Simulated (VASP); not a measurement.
SnSe2 (1T layered): computed properties

All values below come from r2SCAN meta-GGA, VASP's PBE PAW potentials (set 64) (plane waves; VASP).

```json
{
  "space_group": "P-3m1 (164)",
  "cell": "a = 3.841 Å, b = 3.841 Å, c = 6.496 Å, α = 90.00°, β = 90.00°, γ = 120.00°",
  "volume_per_atom": "27.66 Å^3/atom",
  "band gap (over mesh and band path)": "1.02 eV",
  "smallest direct gap (over mesh and band path)": "1.46 eV",
  "band_gap_with_spin_orbit_coupling": "0.99 eV",
  "density": "5.54 g/cm³"
}
```

```cif
data_Se2Sn
_chemical_formula_sum 'Sn1 Se2'
_space_group_name_H-M_alt 'P-3m1'
_space_group_IT_number 164
_space_group_name_Hall '-P 3 2"'
_cell_length_a 3.84075
_cell_length_b 3.84075
_cell_length_c 6.49614
_cell_angle_alpha 90.000
_cell_angle_beta 90.000
_cell_angle_gamma 120.000
loop_
_atom_site_label
_atom_site_type_symbol
_atom_site_symmetry_multiplicity
_atom_site_Wyckoff_symbol
_atom_site_fract_x
_atom_site_fract_y
_atom_site_fract_z
_atom_site_occupancy
Sn1 Sn 1 a 0.00000 0.00000 0.00000 1
Se1 Se 2 d 0.33333 0.66667 0.24216 1
```

Measured: gap 0.98 eV (computed value off by +0.04 eV), c 6.140 Å (computed value off by +5.8 %), as given by Joseph M. Gonzalez et al., Physical Review B (2016), arXiv:1609.04381. The calculation is for a static lattice, while the measured c holds thermal and zero-point effects. These normally lengthen c, so they don't explain why the computed c is too long. No dispersion correction was added to r2SCAN, which leaves the layers too weakly bound. The path is coarsely sampled, so an indirect gap can come out somewhat too large. Unless said otherwise, spin-orbit coupling is left out, though it shifts the bands of the heavy elements here.

The compound is SnSe2 in the 1T layered structure. It was relaxed first, which changed the volume by +8 %. Symmetry was kept, so distortions that lower it aren't found.
